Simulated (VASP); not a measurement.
# Zr2Ni: electronic free energy of the static lattice less the lowest against volume, fitted and tested on a withheld row

System: Zr2Ni, 4 Zr and 2 Ni in the cell, space group I4/mcm. From the study “Zr2Ni: structure and properties in VASP”.

Method: r2SCAN with rVV10, zero-moment start; plane waves and PAW (Zr_sv, Ni) (VASP 6.6.1). Settings shared by all rows: PAW datasets (Zr_sv, Ni), PAW release PBE 64, 7×7×7 k-mesh, ENCUT 400 eV, ISMEAR 1, SIGMA 0.2 eV. At r2SCAN + rVV10 the magnetic starts gave no state below the non-magnetic one; other levels were not tested for magnetism. Spin-orbit coupling is left out; it would split some degenerate bands. Modes at Γ alone can't show that the crystal is stable at other wave vectors. No search among competing phases was made, and a listed structure need not be the one stable at ambient conditions. All values are for a static lattice at zero temperature.

Each row is one run; the cell is scaled evenly and the fractional positions agree within 0.0002.

The table, with one value held back:

```
volume (Å³/atom)  electronic free energy of the static lattice less the lowest (meV/atom)
          17.024                                                                    31.20
          17.387                                                                    13.90
          17.749                                                                     3.71
          18.111                                                                     0.00
          18.473                                                                        ?
          18.835                                                                     9.72
          19.198                                                                    22.16
```

**Question.** Choose a law, fit it, and give the withheld electronic free energy of the static lattice less the lowest (volume = 18.473 Å³/atom).

**Law.** Energy against volume follows the Birch–Murnaghan form, which is a polynomial in the Eulerian strain: third order, a cubic in t = (V/18.111)^(−2/3) − 1. In symbols, E = c0 + c1 t + c2 t² + c3 t³, with electronic free energy of the static lattice less the lowest in meV/atom.

**Fit.** Least squares on 6 rows gives c0 = 0.0072996, c1 = 50.8877, c2 = 16486.1 and c3 = -2715.95.

```
volume (Å³/atom)          t  computed     fit  computed − fit
          17.024   0.042127     31.20  31.205          -0.005
          17.387   0.027571     13.90  13.886           0.014
          17.749   0.013551      3.71   3.718          -0.008
          18.111          0      0.00   0.007          -0.007
          18.835  -0.025793      9.72   9.709           0.011
          19.198  -0.038112     22.16  22.165          -0.005
```

The slope vanishes at t = -0.001543, so the minimum lies at V = 18.111 × (1 + t)^(−3/2) = 18.15 Å³/atom. There B = V d²E/dV² = (4/9)(1 + t)² (d²E/dt²) / V = 129 GPa.

Shape and fractional positions are held, so this modulus can lie above that of a cell free to relax.

**Prediction.** At volume = 18.473 Å³/atom, t = -0.013107, so the law predicts 2.179 meV/atom. The computed value is 2.16 meV/atom, 0.019 below the prediction. The row lies between fitted rows, so this is an interpolation. The miss is 2.1 times the rms residual of the fit, 0.009.

Wall times in the study that this comes from, which may hold more runs than are used here (VASP, SCF, r2SCAN+rVV10, spin-polarised, Zr2Ni, 6 atoms, k-mesh 7×7×7, cutoff 400 eV): 7 runs, 2.1 to 2.9 min each, on 8 MPI ranks of Intel Xeon 6975P-C (Granite Rapids), shared host.

[Lines on the potential files, build, host, timing and source positions are cut from VASP's logs without a mark.]

[Logs are printed without paths, hosts, clocks, repeated set-up lines and the standing remarks that a program may print on its own settings, such as how far it seeks lower states.]

[Hosts, paths, dates, database ids (printed as entryN), source tags and the programs' standing remarks are cut or masked in the printed files.]

[A measured line is paired with the nearest computed mode of its activity, which favours agreement.]

[In band tables of VASP the shares of atoms and orbitals are scaled to a sum of 1 inside the atoms' spheres.]
